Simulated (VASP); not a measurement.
Pa, 1 atom in the cell. The structure is tetragonal, space group I4/mmm (No. 139). The conventional cell has a = 3.925 Å, b = 3.925 Å, c = 3.238 Å, α = 90.00°, β = 90.00°, γ = 90.00°. Around Pa (site symmetry 4/mmm) lie 10 Pa at 3.21 to 3.24 Å. 

* Program: VASP 6.6.1
* Task: single point
* Functional: PBE
* Potentials or basis: VASP PAW PBE potentials, release 64 (Pa)
* Cutoff: 500 eV
* k mesh: 11 × 11 × 11
* Occupations: gaussian, width 0.1 eV
* Spin: no spin polarisation
* Further INCAR settings: ALGO = Normal; EDIFF = 1.00e-06; NBANDS = 12

Potentials or basis: VASP PAW PBE potentials, release 64 (Pa).

Command:

```console
$ python run.py
```

Hardware: 1 thread of Intel(R) Xeon(R) Platinum 8559C (Emerald Rapids) (shared host).

Question: How long does it take, and how much memory?

Answer: Run time: 20 s on 1 thread of Intel(R) Xeon(R) Platinum 8559C (Emerald Rapids), on a shared host, peak memory 0.18 GiB. Counts: scf iterations 12, k points 126.
